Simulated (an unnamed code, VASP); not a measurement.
# Te2Pd (Merenskyite) in two plane-wave programs, part 2 of 2

Wanted: the spread between two codes on one cell, functional and k mesh. The cell is taken from a series of VASP runs on this material, whose earlier steps may have relaxed, scaled or displaced it; both programs get it as it stands.

VASP 6.6.1 and the unnamed code.

So far: The structure; VASP: zone-centre phonons, PBEsol with D3(BJ).

## (3) the unnamed code: zone-centre phonons, PBEsol with D3(BJ)

Level of this step: the unnamed code beside VASP: Kohn-Sham DFT, plane waves, PBEsol with D3(BJ) (unnamed code).

The unnamed code runs on its default PAW (the set named soft_2) files.

The same cell, functional, mesh and smearing now go to the unnamed code, which takes its cutoff from its data sets.

input.yaml reads:

```yaml
crystal:
  lattice:
    - [3.9905397336, 0.0, 0.0]
    - [-1.9952698668, 3.4559087842, 0.0]
    - [0.0, 0.0, 4.9519258393]
  atoms:
    - { symbol: Te, position: [0.6666666667, 0.3333333333, 0.7259750818] }
    - { symbol: Te, position: [0.3333333333, 0.6666666667, 0.2740249182] }
    - { symbol: Pd, position: [0.0, 0.0, 0.0] }
hamiltonian:
  xc: pbesol
  pseudopotentials: { kind: paw }
  dispersion: d3bj
kpoints:
  mp_grid: { grid: [10, 10, 8] }
scf:
  occupations: { method: methfessel_paxton, width: 0.15 }
phonons:
  method: dfpt
  qpoints: [[0, 0, 0]]
```

Started as:

```sh
> dft run input.yaml --threads 4 --pin off --max-ram 9216MiB --backend cpu --events-out ev --progress --plain --runs-dir out
```

Numbers of over 12 decimals in the logs are rounded to 6 here.

What it wrote:

```text
Engine: dft, x86_64-unknown-linux-gnu
Pseudopotentials: kind: paw
Pseudopotential: Te, paw, valence charge 16, recommended cutoff 420 eV (normal), Te.paw
Pseudopotential: Pd, paw, valence charge 18, recommended cutoff 420 eV (normal), Pd.paw
Functional definition: PBEsol
  exchange = pbesol_x
  correlation = pbesol_c
Crystal: 3 atoms, lattice volume = 68.292 Å³
Basis set: ecut = 420 eV, 1373 PW (Γ), exchange–correlation on 54×54×72 points (8 copies of the dense FFT grid, shifted against one another)
Bands: 30, of which v1, the nominal top of the filled ones, is band 25 counted from 1 (24 counted from 0)
Symmetry: 12 space group operations
k-points: 227 of 800 (irreducible under 2 space group operations, time reversal used)
Non-local potential: Te, projectors of the file, l = 0: 2, l = 1: 2, l = 2: 2, l = 3: 2
Non-local potential: Pd, projectors of the file, l = 0: 2, l = 1: 2, l = 2: 2, l = 3: 1
PAW form: soft (Blöchl's): semilocal exchange-correlation on the pseudo side does not see the compensation charge
PAW frozen core: Te, regenerated for the run's functional, and the local potential with it (the file was generated under x = pbe(κ = 0.804, μ = 0.219515), c = pbe(β = 0.066725))
PAW frozen core: Pd, regenerated for the run's functional, and the local potential with it (the file was generated under x = pbe(κ = 0.804, μ = 0.219515), c = pbe(β = 0.066725))
PAW one-centre angular grid: Te, 590 points (default); XC on 64 Gauss nodes
PAW one-centre angular grid: Pd, 590 points (default); XC on 64 Gauss nodes
Initial density: superposition of atomic densities (neutral atoms: chi_scale 0, normalization atom), corrected by the library's trained network
Initial wavefunctions: pseudopotential atomic-orbital guess
Functional: x = pbesol(κ = 0.804, μ = 0.123457), c = pbesol(β = 0.046)
SCF iter   1: F=—  HF=-20712.344616 eV  |F-HF|=—  |Δ(HF+E_count)|=         —  Δρ=7.27e-3  dr2=4.40e-2  ethr=1.77e-3  ⟨swp⟩=5.9  Hψ=28743  notcnv=0
preconditioner: auto → Kerker (q_TF=auto, 2.590 Å⁻¹)  [metal: Δε(μ)=0.009 eV  Ē_g=9.051 eV  σ=0.150 eV  W_gap=0.05  n_scr=22 (ndim 8)  ℏωp=21.1 eV  f_vac=0.006  D(μ)=1.81/eV (n_scr^D=8)]
SCF iter   2: F=—  HF=-20712.337990 eV  |F-HF|=—  |Δ(HF+E_count)|=   6.63e-3  S|Δr|=    0.00e0  Δρ=2.76e-3  dr2=7.55e-3  ethr=8.80e-5  ⟨swp⟩=1.4  Hψ=8979  notcnv=0
SCF iter   3: F=—  HF=-20712.337023 eV  |F-HF|=—  |Δ(HF+E_count)|=   9.67e-4  S|Δr|=    0.00e0  Δρ=7.00e-4  dr2=4.67e-4  ethr=1.51e-5  ⟨swp⟩=2.3  Hψ=8335  notcnv=0  defer=3
SCF iter   4: F=—  HF=-20712.337019 eV  |F-HF|=—  |Δ(HF+E_count)|=   4.11e-6  S|Δr|=    0.00e0  Δρ=1.59e-4  dr2=3.46e-5  ethr=9.34e-7  ⟨swp⟩=2.1  Hψ=10140  notcnv=0  defer=3
SCF iter   5: F=—  HF=-20712.337021 eV  |F-HF|=—  |Δ(HF+E_count)|=   2.51e-6  S|Δr|=    0.00e0  Δρ=5.52e-5  dr2=3.43e-6  ethr=6.92e-8  ⟨swp⟩=2.0  Hψ=8441  notcnv=0  defer=3
SCF iter   6: F=—  HF=-20712.337021 eV  |F-HF|=—  |Δ(HF+E_count)|=   1.64e-8  S|Δr|=    0.00e0  Δρ=1.66e-5  dr2=2.14e-7  ethr=6.86e-9  ⟨swp⟩=2.0  Hψ=8792  notcnv=0  defer=3
SCF iter   7: F=—  HF=-20712.337021 eV  |F-HF|=—  |Δ(HF+E_count)|=   3.81e-8  S|Δr|=    0.00e0  Δρ=4.97e-6  dr2=2.98e-8  ethr=4.28e-10  ⟨swp⟩=2.6  Hψ=11272  notcnv=0  defer=3
SCF iter   8: F=—  HF=-20712.337021 eV  |F-HF|=—  |Δ(HF+E_count)|=   4.49e-9  S|Δr|=    0.00e0  Δρ=1.64e-6  dr2=2.88e-9  ethr=5.96e-11  ⟨swp⟩=3.0  Hψ=11872  notcnv=0  defer=3
SCF iter   9: F=—  HF=-20712.337021 eV  |F-HF|=—  |Δ(HF+E_count)|=  3.71e-10  S|Δr|=    0.00e0  Δρ=5.43e-7  dr2=2.66e-10  ethr=5.76e-12  ⟨swp⟩=2.0  Hψ=11405  notcnv=0  defer=3
SCF iter  10: F=-20712.337021 eV  HF=-20712.337021 eV  |F-HF|=3.64e-12  |Δ(HF+E_count)|=  5.09e-11  S|Δr|=    0.00e0  Δρ=1.05e-7  dr2=8.21e-12  ethr=1.00e-12  ⟨swp⟩=7.5  Hψ=33950  notcnv=0
SCF 1 converged in 10 iterations: F = -20712.337021 eV  dr2 = 8.21e-12
  greatest PAW one-centre occupation: 0.999 electrons in one spin orbital (limit 2), on the Pd atom at site 2 (counted from 0), in its partial waves of l = 0
DFPT response loops at Γ: preconditioner auto → Kerker (q_TF=auto, 2.590 Å⁻¹) (partly filled bands, converged f_vac=0.003); β = 1.00, the filter's whole step (`scf.mixing.beta` (0.50) is not read by the response loops under this deck's `scf.mixing.preconditioner`; to damp them name `kerker` or `kerker_dos`, under which they read `scf.mixing.beta`, and type it under 1.00, their step now; both keys bind the ground state too); Broyden in place of MSR1
SCF converged after 10 iterations
Stability not checked: this state was not tested for a lower state beside it, because cold or Methfessel-Paxton smearing, or corrected tetrahedra, fill the levels in a way that the test cannot read (fill_not_monotonic; see scf.lower_state_search)
Free energy (F): -20712.337021 eV
Harris-Foulkes:  -20712.337021 eV  (|F-HF|=3.64e-12)
Internal energy: -20712.334535 eV  (E = F + TS)
E sigma→0 (E₀):  -20712.336400 eV
Entropy (-TS):   -0.002486 eV (-0.829 meV/atom)
Fermi energy:    13.991282 eV
--- Per-component energies (eV) ---
  E_band       = -633.436145
  E_kinetic    = 879.751218
  E_local      = -4450.915892  (includes V_loc(G=0)·N_el)
  E_nonlocal   = -396.851958
  E_hartree    = 2424.260782
  E_xc         = -417.141531
  E_vxc        = -423.154800  (∫ρ·V_xc dr)
  E_paw        = -12854.741892  (= ΣΔE_a)
  E_vpaw       = -1090.785964  (= ΣTr[D̂ρ^β])
  E_aug_tail   = -0.000177  (compensation charges beyond the density's cutoff)
  E_ewald      = -5896.145125
  E_disp       = -1.602116  (pairwise vdW)
  E_core_change = 1.052154  (= ΣΔE_core)
  E_smearing   = -0.002486  (= −TS)
  E_closure    = -0.000000  (closes the sum)
  Σ components = -20712.337021   (vs F -20712.337021, Δ=0.00e0)
--- Band table (eV; the first three rows and the last of 227) ---
  k-point 0: bands = [... 21 lower, 11.5731, 13.9707, 13.9707, 14.4995, 14.4995, 15.9475, 17.0213, 19.4130, ... 1 higher]
  k-point 1: bands = [... 21 lower, 11.5967, 13.6589, 13.6589, 14.8623, 14.8623, 15.6383, 17.0502, 19.6847, ... 1 higher]
  k-point 2: bands = [... 21 lower, 11.6775, 13.2563, 13.2563, 14.7834, 15.4105, 15.4105, 17.4535, 19.9951, ... 1 higher]
  k-point 226: bands = [... 21 lower, 10.8124, 11.1649, 11.7573, 12.7887, 14.4729, 15.2021, 18.5766, 19.4002, ... 1 higher]
--- Phonons (Γ-DFPT): 4 representative perturbations + reference, on 227 of 800 k-points (Σ response iterations 13) ---
  k mesh reduced under 2 symmetry operations, with k and −k counted as one. Each operation leaves every solved perturbation unchanged. A smaller set is not used because it would not reduce the number of displacements times k-points to solve
  ASR residual: 1.270e-4 → 0.000e0 eV/Å²; symmetrization residual: 3.015e-5 eV/Å²
  pairwise dispersion correction: d3bj (s6 = 1.0, s8 = 2.9491, a1 = 0.4466, a2_bohr = 6.1742), with the weights of each atom's references fixed at the reference crystal's, and the forces and stress that the weights' published response gives there kept as a pressure on the atom's counted neighbours (hamiltonian.dispersion)
  ASR residual per site (eV/Å²): 1.27e-4 1.27e-4 5.26e-5
  Γ frequencies (cm⁻¹): 0.00 0.00 0.00 74.73 74.73 142.97 178.42 193.38 193.38
  non-analytic LO–TO correction: not included (Born effective charges unavailable; polar crystals: no LO–TO splitting at Γ)
--- Phonons (arbitrary-q DFPT): 1 explicit q-point ---
  q = [0, 0, 0] (of the zone-centre solve; hermiticity 5.39e-6, symmetrization 8.53e-7): -0.00 -0.00 0.00 74.73 74.73 142.97 178.42 193.38 193.38
  sum rule: each row above includes the acoustic sum rule's correction from the zone centre's row sums; it moved no ω² by more than (0.52 cm⁻¹)²
```

Run time: 61 s. Hardware: 4 threads of Intel Xeon Platinum 8375C at 2.90GHz (Ice Lake), shared host; peak memory 1.7 GiB; 3.5 min of CPU time.

Reading the cycles: dr2 is the Hartree energy of the density residual (eV), the measure of convergence; HF is the Harris–Foulkes estimate of the energy, which meets the free energy F at convergence.

## (4) Differences

Known differences besides the potentials themselves: the data sets hold 50 valence electrons in the unnamed code (default PAW (the set named soft_2) files) and 22 in VASP; the cutoff is 420 eV in the unnamed code and 450 eV in VASP; the unnamed code makes its cores anew for this functional, VASP keeps those of its PBE data sets; VASP leaves aspherical gradient terms in its spheres out (LASPH is not set), the unnamed code keeps them; the unnamed code takes the dispersion share of the force constants at frozen C6 weights, VASP differentiates the full forces; VASP uses finite displacements, the unnamed code perturbation theory. Total energies have different zeros and are not compared.

Compared:

```tsv
quantity	unnamed code	VASP	difference
optical mode 1 to 2 (cm⁻¹)	74.7	75.6	-1.10 %
optical mode 3 (cm⁻¹)	143.0	143.6	-0.42 %
optical mode 4 (cm⁻¹)	178.4	178.3	+0.05 %
optical mode 5 to 6 (cm⁻¹)	193.4	193.4	+0.01 %
```

Modes are paired by rising frequency and degeneracy, not by their patterns, so a pair may still set unlike modes beside each other.

## (5) Outcome

```yaml
r_m_s_difference_of_the_optical_zone_centre_modes_each_program_s_sorted_by_frequency_zone_centre_phonons_pbesol_with_d3_bj: 0.54 cm⁻¹
difference_in_optical_mode_1_to_2_zone_centre_phonons_pbesol_with_d3_bj: -1.1 %
```

What this shows: The r.m.s. difference of the optical zone-centre modes, each program's sorted by frequency is 0.54 cm⁻¹ (zone-centre phonons, PBEsol with D3(BJ)). Among the rows given in per cent, the largest difference of the zone-centre phonons, PBEsol with D3(BJ) pair is in optical mode 1 to 2, -1.1 %. Such differences can come from data sets, numerical settings and the points named under the comparisons, not from the functional's error against experiment.

[Lines on the potential files, build, host, timing and source positions are cut from VASP's logs without a mark.]

[Logs are printed without paths, hosts, clocks, repeated set-up lines and the standing remarks that a program may print on its own settings, such as how far it seeks lower states.]

[Hosts, paths, dates, database ids (printed as entryN), source tags and the programs' standing remarks are cut or masked in the printed files.]
